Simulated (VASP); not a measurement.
# LiSiB6 (Cmce) in VASP: single point with PBE

Aim: the single point of LiSiB6 with PBE.

Program: VASP 6.6.1. These are calculated values, not measurements. Logs are shortened: lines on timing, memory, paths and dates and some standing lists are left out, and cuts for length are marked.

**1. The structure**

The structure is orthorhombic, space group Cmce (No. 64). Conventional cell: a = 6.101 Å, b = 10.975 Å, c = 8.414 Å, α = 90.00°, β = 90.00°, γ = 90.00°. Li (site symmetry m) has 9 B at 2.30 to 2.63 Å and 2 Si at 2.36 to 2.55 Å as nearest neighbours. Around Si (site symmetry m) lie 4 B at 2.02 to 2.07 Å. Around B (site symmetry 1) lie 5 B at 1.76 to 1.82 Å and 1 Si at 2.02 Å. Around B (site symmetry m) lie 5 B at 1.80 to 1.83 Å. B (site symmetry m) is surrounded by 5 B at 1.76 to 1.83 Å. B (site symmetry 1) has 6 B at 1.78 to 1.94 Å as nearest neighbours.

The cell comes from a database or a generator and needn't be the stable form of this composition.

**2. Single point, PBE**

INCAR reads:

```
ALGO = Fast
EDIFF = 1E-6
ENCUT = 520
GGA = PE
ISIF = 2
ISMEAR = 0
LASPH = T
LCHARG = F
LREAL = Auto
LWAVE = F
NBANDS = 72
NELM = 100
PREC = Accurate
SIGMA = 0.1
```

KPOINTS reads:

```
k-points
0
Gamma
  4 4 2
```

POSCAR reads:

```
LiSiB6
1.0
    3.0503640000     -5.4876730000      0.0000000000
    3.0503640000      5.4876730000      0.0000000000
    0.0000000000      0.0000000000      8.4135980000
Li Si B
4 4 24
Direct
    0.8255490000      0.1744510000      0.6599180000
    0.3255490000      0.6744510000      0.8400820000
    0.6744510000      0.3255490000      0.1599180000
    0.1744510000      0.8255490000      0.3400820000
    0.1656230000      0.8343770000      0.6202810000
    0.6656230000      0.3343770000      0.8797190000
    0.3343770000      0.6656230000      0.1202810000
    0.8343770000      0.1656230000      0.3797190000
    0.8139040000      0.6552040000      0.5315510000
    0.3447960000      0.1860960000      0.5315510000
    0.3478580000      0.6521420000      0.5561170000
    0.6006300000      0.3993700000      0.6507130000
    0.6197570000      0.6986400000      0.6656070000
    0.3013600000      0.3802430000      0.6656070000
    0.8013600000      0.8802430000      0.8343930000
    0.1197570000      0.1986400000      0.8343930000
    0.1006300000      0.8993700000      0.8492870000
    0.8478580000      0.1521420000      0.9438830000
    0.8447960000      0.6860960000      0.9684490000
    0.3139040000      0.1552040000      0.9684490000
    0.6860960000      0.8447960000      0.0315510000
    0.1552040000      0.3139040000      0.0315510000
    0.1521420000      0.8478580000      0.0561170000
    0.8993700000      0.1006300000      0.1507130000
    0.8802430000      0.8013600000      0.1656070000
    0.1986400000      0.1197570000      0.1656070000
    0.6986400000      0.6197570000      0.3343930000
    0.3802430000      0.3013600000      0.3343930000
    0.3993700000      0.6006300000      0.3492870000
    0.6521420000      0.3478580000      0.4438830000
    0.6552040000      0.8139040000      0.4684490000
    0.1860960000      0.3447960000      0.4684490000
```

Potentials or basis: VASP PAW PBE potentials, release 64 (Li_sv, Si, B).

Command:

```bash
$ cat potpaw_PBE.64/Li_sv/POTCAR potpaw_PBE.64/Si/POTCAR potpaw_PBE.64/B/POTCAR > POTCAR
$ mpirun -np 1 vasp_std > vasp.out
```

OUTCAR:

```text
EDIFF = 1E-6
   ENCUT = 520
   GGA = PE
   ISIF = 2
   ISMEAR = 0
   LASPH = T
   LREAL = Auto
   NELM = 100
   PREC = Accurate

 ion  position               nearest neighbor table
   1  0.826  0.174  0.660-  15 2.30  16 2.30   8 2.36   6 2.55
   2  0.326  0.674  0.840-  13 2.30  14 2.30   7 2.36   5 2.55
   3  0.674  0.326  0.160-  27 2.30  28 2.30   6 2.36   8 2.55
   4  0.174  0.826  0.340-  25 2.30  26 2.30   5 2.36   7 2.55
   5  0.166  0.834  0.620-   9 2.02  10 2.02  17 2.05  11 2.07   4 2.36   2 2.55
   6  0.666  0.334  0.880-  19 2.02  20 2.02  12 2.05  18 2.07   3 2.36   1 2.55
   7  0.334  0.666  0.120-  21 2.02  22 2.02  29 2.05  23 2.07   2 2.36   4 2.55
   8  0.834  0.166  0.380-  31 2.02  32 2.02  24 2.05  30 2.07   1 2.36   3 2.55
   9  0.814  0.655  0.532-  12 1.76  27 1.78  13 1.78  30 1.80  31 1.82   5 2.02
  10  0.345  0.186  0.532-  12 1.76  28 1.78  14 1.78  30 1.80  32 1.82   5 2.02
  11  0.348  0.652  0.556-  31 1.80  32 1.80  13 1.82  14 1.82  29 1.83   5 2.07
  12  0.601  0.399  0.651-   9 1.76  10 1.76  13 1.82  14 1.82  30 1.83   6 2.05
  13  0.620  0.699  0.666-  31 1.78   9 1.78  15 1.80  11 1.82  12 1.82  14 1.94   2 2.30
  14  0.301  0.380  0.666-  32 1.78  10 1.78  16 1.80  11 1.82  12 1.82  13 1.94   2 2.30
  15  0.801  0.880  0.834-  21 1.78  19 1.78  13 1.80  18 1.82  17 1.82  16 1.94   1 2.30
  16  0.120  0.199  0.834-  22 1.78  20 1.78  14 1.80  18 1.82  17 1.82  15 1.94   1 2.30
  17  0.101  0.899  0.849-  19 1.76  20 1.76  15 1.82  16 1.82  23 1.83   5 2.05
  18  0.848  0.152  0.944-  21 1.80  22 1.80  15 1.82  16 1.82  24 1.83   6 2.07
  19  0.845  0.686  0.968-  17 1.76  25 1.78  15 1.78  23 1.80  21 1.82   6 2.02
  20  0.314  0.155  0.968-  17 1.76  26 1.78  16 1.78  23 1.80  22 1.82   6 2.02
  21  0.686  0.845  0.032-  24 1.76  15 1.78  25 1.78  18 1.80  19 1.82   7 2.02
  22  0.155  0.314  0.032-  24 1.76  16 1.78  26 1.78  18 1.80  20 1.82   7 2.02
  23  0.152  0.848  0.056-  19 1.80  20 1.80  25 1.82  26 1.82  17 1.83   7 2.07
  24  0.899  0.101  0.151-  21 1.76  22 1.76  25 1.82  26 1.82  18 1.83   8 2.05
  25  0.880  0.801  0.166-  19 1.78  21 1.78  27 1.80  23 1.82  24 1.82  26 1.94   4 2.30
  26  0.199  0.120  0.166-  20 1.78  22 1.78  28 1.80  23 1.82  24 1.82  25 1.94   4 2.30
  27  0.699  0.620  0.334-   9 1.78  31 1.78  25 1.80  30 1.82  29 1.82  28 1.94   3 2.30
  28  0.380  0.301  0.334-  10 1.78  32 1.78  26 1.80  30 1.82  29 1.82  27 1.94   3 2.30
  29  0.399  0.601  0.349-  31 1.76  32 1.76  27 1.82  28 1.82  11 1.83   7 2.05
  30  0.652  0.348  0.444-   9 1.80  10 1.80  27 1.82  28 1.82  12 1.83   8 2.07
  31  0.655  0.814  0.468-  29 1.76  13 1.78  27 1.78  11 1.80   9 1.82   8 2.02
  32  0.186  0.345  0.468-  29 1.76  14 1.78  28 1.78  11 1.80  10 1.82   8 2.02

  LATTYP: Found a base centered orthorhombic cell.
 ALAT       =     6.1007280000
 B/A-ratio  =     1.7990223462
 C/A-ratio  =     1.3791137713

  Lattice vectors:

 A1 = (   3.0503640000,  -5.4876730000,   0.0000000000)
 A2 = (   3.0503640000,   5.4876730000,   0.0000000000)
 A3 = (   0.0000000000,   0.0000000000,   8.4135980000)

Analysis of symmetry for initial positions (statically):
=====================================================================
 Subroutine PRICEL returns:
[... 195 lines left out ...]
  volume/ion in A,a.u.               =       8.80        59.40
  Fermi-wavevector in a.u.,A,eV,Ry     =   1.159198  2.190567 18.282692  1.343740
  Thomas-Fermi vector in A             =   2.295793
   LORBIT       =      0    0 simple, 1 ext, 2 COOP (PROOUT), +10 PAW based schemes
   GGA     = PE    functional components
   LHFCALC =     F    Hartree Fock is set to
   AEXX    =    0.0000 exact exchange contribution
   IVDW    =     0    specifies the selected vdW correction
   LEPSILON=     F    determine dielectric tensor
   LRPA    =     F    only Hartree local field effects (RPA)
 non-spin polarized calculation
 RMM-DIIS sequential band-by-band and
 Gauss-broadening in eV      SIGMA  =   0.10
  energy-cutoff  :      520.00
  volume of cell :      281.68
 maximum number of plane-waves:      7612
 NGX is ok and might be reduce to    48
   NGX = 23   NGY = 23   NGZ = 31

 number of electron     100.0000018 magnetization

 Free energy of the ion-electron system (eV)
  ---------------------------------------------------
  ext. energy  EPLUGINS =         0.00000000
  ---------------------------------------------------
  free energy    TOTEN  =      -196.80958259 eV

  energy without entropy =     -196.80958259  energy(sigma->0) =     -196.80958259

 E-fermi :   5.9323     XC(G=0): -10.8438

 val. band max:        5.3314663662   @ k =   0.0000   0.0000   0.0000
 cond. band min:       7.1390095027   @ k =   0.5000   0.5000   0.0000
 fundamental gap:      1.8075431364
 Fermi energy:         5.9322861594

 k-point     1 :       0.0000    0.0000    0.0000
  band No.  band energies     occupation
      1     -40.2379      2.00000
      2     -40.2377      2.00000
      3     -40.2357      2.00000
      4     -40.2357      2.00000
      5      -9.4976      2.00000
      6      -8.9777      2.00000
[... 899 lines left out ...]
     61      10.7917      0.00000
     62      10.7917      0.00000
 [bands above 62 left out]

------------------------ aborting loop because EDIFF is reached ----------------------------------------

  FORCE on cell =-STRESS in cart. coord.  units (eV):
  Direction    XX          YY          ZZ          XY          YZ          ZX
  --------------------------------------------------------------------------------------
  -------------------------------------------------------------------------------------
  Total        1.5061947      1.6025243      1.6260505      0.0000000     -0.0000000      0.0000000
  in kB        8.5672225      9.1151445      9.2489617      0.0000000     -0.0000000      0.0000000
  external PRESSURE =       8.9771095 kB  Pullay stress =       0.0000000 kB

 VOLUME and BASIS-vectors are now :
 -----------------------------------------------------------------------------
  energy-cutoff  :      520.00
  volume of cell :      281.68
      direct lattice vectors                 reciprocal lattice vectors
     3.050364000 -5.487673000  0.000000000     0.163914864 -0.091113301  0.000000000
     3.050364000  5.487673000  0.000000000     0.163914864  0.091113301  0.000000000
     0.000000000  0.000000000  8.413598000     0.000000000  0.000000000  0.118855215

 POSITION                                       TOTAL-FORCE (eV/Angst)
 -----------------------------------------------------------------------------------
      3.05036     -3.57301      5.55228         0.000000     -0.004315      0.028380
      3.05036      1.91466      7.06811         0.000000     -0.004315     -0.028380
      3.05036     -1.91466      1.34549         0.000000      0.004315      0.028380
      3.05036      3.57301      2.86131         0.000000      0.004315     -0.028380
      3.05036      3.66990      5.21879         0.000000     -0.054335      0.044229
      3.05036     -1.81777      7.40160         0.000000     -0.054335     -0.044229
[... 24 lines left out ...]
      4.48131      0.87089      3.94134        -0.040208     -0.031420      0.025626
      1.61941      0.87089      3.94134         0.040208     -0.031420      0.025626
 -----------------------------------------------------------------------------------
    total drift:                               -0.000000     -0.000000      0.000000

  FREE ENERGIE OF THE ION-ELECTRON SYSTEM (eV)
  ---------------------------------------------------
  free  energy   TOTEN  =      -196.8095825887 eV

  energy  without entropy=     -196.8095825887  energy(sigma->0) =     -196.80958259
```

OSZICAR:

```text
N       E                     dE             d eps       ncg     rms          rms(c)
[... 18 lines left out ...]
RMM:  19    -0.196809676839E+03    0.11433E-05   -0.23453E-04  3858   0.421E-02    0.163E-01
RMM:  20    -0.196809616869E+03    0.59970E-04   -0.16853E-04  3378   0.429E-02    0.941E-02
RMM:  21    -0.196809607404E+03    0.94650E-05   -0.85018E-05  3384   0.282E-02    0.764E-02
RMM:  22    -0.196809596689E+03    0.10715E-04   -0.47204E-05  3415   0.214E-02    0.499E-02
RMM:  23    -0.196809589382E+03    0.73076E-05   -0.34035E-05  3377   0.180E-02    0.300E-02
RMM:  24    -0.196809584767E+03    0.46145E-05   -0.19321E-05  3328   0.134E-02    0.138E-02
RMM:  25    -0.196809582234E+03    0.25334E-05   -0.11975E-05  3211   0.103E-02    0.328E-03
RMM:  26    -0.196809582589E+03   -0.35490E-06   -0.18832E-06  2126   0.699E-03
   1 F= -.19680958E+03 E0= -.19680958E+03  d E =-.370653E-18
```

It took 9.7 min on 1 thread of AMD EPYC 9R45 (Zen 5), shared host; peak memory 0.43 GiB.

Results:

```
Free energy            : -196.8096 eV
Largest force          : 0.070 eV/Å
Band gap on the k mesh : 1.81 eV, indirect (least direct gap 2.27 eV)
```

Forces in eV/Å, atoms in the order of the input:
```
Li   0.000 -0.004  0.028
Li   0.000 -0.004 -0.028
Li   0.000  0.004  0.028
Li   0.000  0.004 -0.028
Si   0.000 -0.054  0.044
Si   0.000 -0.054 -0.044
Si   0.000  0.054  0.044
Si   0.000  0.054 -0.044
B   -0.040  0.031 -0.026
B    0.040  0.031 -0.026
B    0.000 -0.029 -0.011
B    0.000  0.008 -0.038
B   -0.008  0.003  0.047
B    0.008  0.003  0.047
B    0.008  0.003 -0.047
B   -0.008  0.003 -0.047
B    0.000  0.008  0.038
B    0.000 -0.029  0.011
B    0.040  0.031  0.026
B   -0.040  0.031  0.026
B    0.040 -0.031 -0.026
B   -0.040 -0.031 -0.026
B    0.000  0.029 -0.011
B    0.000 -0.008 -0.038
B    0.008 -0.003  0.047
B   -0.008 -0.003  0.047
B   -0.008 -0.003 -0.047
B    0.008 -0.003 -0.047
B    0.000 -0.008  0.038
B    0.000  0.029  0.011
B   -0.040 -0.031  0.026
B    0.040 -0.031  0.026
```

Caveat: the cutoff is under 1.25 times the usual one of these potentials, so pressure, stress and relaxed cells hold a basis-set (Pulay) error. A k mesh can miss the band edges.
